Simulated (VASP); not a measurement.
# TaSeS (P3m1) in VASP: a series of runs, part 2 of 2

VASP 6.6.1. Earlier steps stand in the parts before.

### Step 3. Single point, PBEsol

INCAR reads:

```
SYSTEM = TaSeS
PREC     = Accurate       ! precision mode
ENCUT    = 500            ! plane-wave cutoff, eV
EDIFF    = 1E-6           ! SCF threshold, eV
ISMEAR   = 1              ! smearing method
SIGMA    = 0.15           ! smearing width, eV
LREAL    = .FALSE.        ! projectors in reciprocal space
LASPH    = .TRUE.         ! aspherical terms in the spheres
NELM     = 120            ! most SCF steps
ALGO     = Normal         ! electronic algorithm
ISIF     = 2              ! what is computed and relaxed
LWAVE    = .FALSE.        ! write WAVECAR
LCHARG   = .FALSE.        ! write CHGCAR
GGA      = PS             ! functional
NBANDS   = 18             ! bands
GGA_COMPAT= .FALSE.
```

KPOINTS reads:

```
Automatic mesh
0
G
  8 8 4
  0 0 0
```

POSCAR reads:

```
TaSeS
1.0
    3.4333277700      0.0000000000      0.0000000000
   -1.7166638800      2.9733490700      0.0000000000
    0.0000000000      0.0000000000      6.3999500000
Ta Se S
1 1 1
Direct
    0.0000000000      0.0000000000      0.0105970000
    0.6666666667      0.3333333333      0.7439080000
    0.3333333333      0.6666666667      0.2454950000
```

Potentials or basis: VASP PAW PBE potentials, release 64 (Ta_pv, Se, S).

Started as:

```console
cat potpaw_PBE.64/Ta_pv/POTCAR potpaw_PBE.64/Se/POTCAR potpaw_PBE.64/S/POTCAR > POTCAR
mpirun -np 1 vasp_std > vasp.out
```

Run time: 18 s. Hardware: 1 thread of Intel Xeon 6975P-C (Granite Rapids), shared host; peak memory 0.2 GiB.

It converged, with:

| Item | Value |
| --- | --- |
| Free energy | -23.5617 eV |
| Pressure | -4.3 GPa |
| Largest force | 0.361 eV/Å |
| Band gap on the k mesh | zero (an odd number of electrons rules out a gap without spin polarisation) |

Forces in eV/Å, atoms in the order of the input:
```
Ta   0.000  0.000  0.000
Se   0.000  0.000  0.360
S    0.000  0.000 -0.361
```

Stress tensor (GPa, compression positive):
```
-4.43  0.00  0.00
 0.00 -4.43  0.00
 0.00  0.00 -3.97
```

Levels at points of the mesh, in eV from the Fermi level:
| k point | band 9 | band 10 | band 11 | band 12 | band 13 | band 14 |
| --- | --- | --- | --- | --- | --- | --- |
| (0.00, 0.00, 0.00) | -1.50 | -0.21 | -0.21 | -0.01 | 0.17 | 0.17 |
| (0.50, 0.00, 0.00) | -3.54 | -3.15 | -1.70 | -0.92 | 2.30 | 2.80 |
| (0.00, 0.00, 0.50) | -3.40 | -0.31 | -0.31 | 0.16 | 0.16 | 0.77 |
| (0.50, 0.00, 0.50) | -3.62 | -2.26 | -1.50 | -1.22 | 2.30 | 2.78 |

Caveat: the cell stands under tension; the PAW data sets were made with another functional, which shifts forces and pressure a little; spin-orbit coupling is left out, which moves the levels of the heavy elements; this functional lacks dispersion, which binds the layers, so the pressure and a relaxed spacing across them are unreliable.

### Step 4. Single point, PBEsol

INCAR reads:

```
  PREC = Accurate
  ENCUT = 500
  EDIFF = 1E-6
  ISMEAR = 1
  SIGMA = 0.15
  LREAL = F
  LASPH = T
  NELM = 120
  ALGO = Normal
  ISIF = 2
  LWAVE = F
  LCHARG = T
  GGA = PS
  LELF = T
  LVHAR = T
  NBANDS = 18
  GGA_COMPAT = F
```

KPOINTS reads:

```
regular mesh
0
Gamma
  9 9 5
```

POSCAR is that of step 3.

Potentials or basis: VASP PAW PBE potentials, release 64 (Ta_pv, Se, S).

Started as:

```console
cat potpaw_PBE.64/Ta_pv/POTCAR potpaw_PBE.64/Se/POTCAR potpaw_PBE.64/S/POTCAR > POTCAR
mpirun -np 1 vasp_std > vasp.out
```

OUTCAR:

```text
PREC = Accurate
   ENCUT = 500
   EDIFF = 1E-6
   ISMEAR = 1
   LREAL = F
   LASPH = T
   NELM = 120
   ISIF = 2
   GGA = PS

 ion  position               nearest neighbor table
   1  0.000  0.000  0.011-   3 2.49   3 2.49   3 2.49   2 2.62   2 2.62   2 2.62
   2  0.667  0.333  0.744-   1 2.62   1 2.62   1 2.62
   3  0.333  0.667  0.245-   1 2.49   1 2.49   1 2.49

  LATTYP: Found a hexagonal cell.
 ALAT       =     3.4333277700
 C/A-ratio  =     1.8640661273

  Lattice vectors:

[... 194 lines left out ...]
      5      -8.7295      2.00000
      6      -2.1113      2.00000
[... 481 lines left out ...]
      5      -8.5799      2.00000
      6      -0.9675      2.00000
[... 10 lines left out ...]
     17      10.4247      0.00000
     18      11.7830      0.00000

 [... further k-points ...]
[... 5 lines left out ...]
  --------------------------------------------------------------------------------------
  -------------------------------------------------------------------------------------
  Total       -1.7828305     -1.7828305     -1.6265482     -0.0000000      0.0000000      0.0000000
  in kB      -43.7202767    -43.7202767    -39.8877712     -0.0000001      0.0000000      0.0000000
  external PRESSURE =     -42.4427749 kB  Pullay stress =       0.0000000 kB

 VOLUME and BASIS-vectors are now :
 -----------------------------------------------------------------------------
  energy-cutoff  :      500.00
  volume of cell :       65.33
      direct lattice vectors                 reciprocal lattice vectors
     3.433327770  0.000000000  0.000000000     0.291262608  0.168160544  0.000000000
    -1.716663880  2.973349070  0.000000000     0.000000000  0.336321090  0.000000000
     0.000000000  0.000000000  6.399950000     0.000000000  0.000000000  0.156251221

 POSITION                                       TOTAL-FORCE (eV/Angst)
 -----------------------------------------------------------------------------------
      0.00000      0.00000      0.06782         0.000000      0.000000      0.001011
      1.71666      0.99112      4.76097         0.000000     -0.000000      0.387502
      0.00000      1.98223      1.57116        -0.000000      0.000000     -0.388513
 -----------------------------------------------------------------------------------
    total drift:                               -0.000000     -0.000000     -0.000060

  FREE ENERGIE OF THE ION-ELECTRON SYSTEM (eV)
  ---------------------------------------------------
  free  energy   TOTEN  =       -23.5729503100 eV

  energy  without entropy=      -23.5729740499  energy(sigma->0) =      -23.57295822
```

OSZICAR:

```text
N       E                     dE             d eps       ncg     rms          rms(c)
DAV:   1     0.139774240001E+03    0.13977E+03   -0.11010E+04  1800   0.110E+03
DAV:   2    -0.184631480118E+02   -0.15824E+03   -0.15508E+03  2356   0.273E+02
DAV:   3    -0.249043406506E+02   -0.64412E+01   -0.63960E+01  2304   0.519E+01
DAV:   4    -0.249751552292E+02   -0.70815E-01   -0.70746E-01  2288   0.594E+00
DAV:   5    -0.249761488933E+02   -0.99366E-03   -0.99358E-03  2274   0.703E-01    0.165E+01
DAV:   6    -0.237308280384E+02    0.12453E+01   -0.56761E+00  2016   0.138E+01    0.802E+00
DAV:   7    -0.236023553907E+02    0.12847E+00   -0.85662E-01  1924   0.473E+00    0.388E+00
DAV:   8    -0.235748453225E+02    0.27510E-01   -0.17364E-01  2182   0.254E+00    0.685E-01
DAV:   9    -0.235730439485E+02    0.18014E-02   -0.75546E-03  2196   0.627E-01    0.349E-01
DAV:  10    -0.235729193834E+02    0.12457E-03   -0.19842E-03  2216   0.279E-01    0.102E-01
DAV:  11    -0.235729262226E+02   -0.68391E-05   -0.20989E-04  1940   0.821E-02    0.414E-02
DAV:  12    -0.235729468787E+02   -0.20656E-04   -0.23436E-05  2046   0.352E-02    0.117E-02
DAV:  13    -0.235729497059E+02   -0.28273E-05   -0.70108E-06  2226   0.173E-02    0.428E-03
DAV:  14    -0.235729503100E+02   -0.60404E-06   -0.11591E-06  1420   0.663E-03
   1 F= -.23572950E+02 E0= -.23572958E+02  d E =0.237399E-04
```

It took 25 s on 1 thread of Intel Xeon 6975P-C (Granite Rapids), shared host; peak memory 0.22 GiB.

Results:

```
Free energy            : -23.5730 eV
Pressure               : -4.2 GPa
Largest force          : 0.389 eV/Å
Band gap on the k mesh : zero (an odd number of electrons rules out a gap without spin polarisation)
```

Forces on the atoms (eV/Å):
```
Ta   0.000  0.000  0.001
Se   0.000  0.000  0.388
S    0.000  0.000 -0.389
```

Caveat: the cell stands under tension; the PAW data sets were made with another functional, which shifts forces and pressure a little; spin-orbit coupling is left out, which moves the levels of the heavy elements; this functional lacks dispersion, which binds the layers, so the pressure and a relaxed spacing across them are unreliable.

### Step 5. The runs side by side

| k mesh | gap on the mesh (eV) | pressure (GPa) | largest force (eV/Å) |
| --- | --- | --- | --- |
| 6 × 6 × 3 | none | -4.1 | 0.45 |
| 8 × 8 × 4 | none | -4.3 | 0.36 |
| 9 × 9 × 5 | none | -4.2 | 0.39 |

Alike in all rows: task single point; level PBEsol; potentials or basis VASP PAW PBE potentials, release 64 (Ta_pv, Se, S); no spin polarisation; cell as given; cutoff (eV) 500; smearing methfessel-paxton 0.15 eV.

Caveats: the cell stands under tension; the PAW data sets were made with another functional, which shifts forces and pressure a little; spin-orbit coupling is left out, which moves the levels of the heavy elements; this functional lacks dispersion, which binds the layers, so the pressure and a relaxed spacing across them are unreliable.

Absolute energies hang on the potentials; compare differences alone.
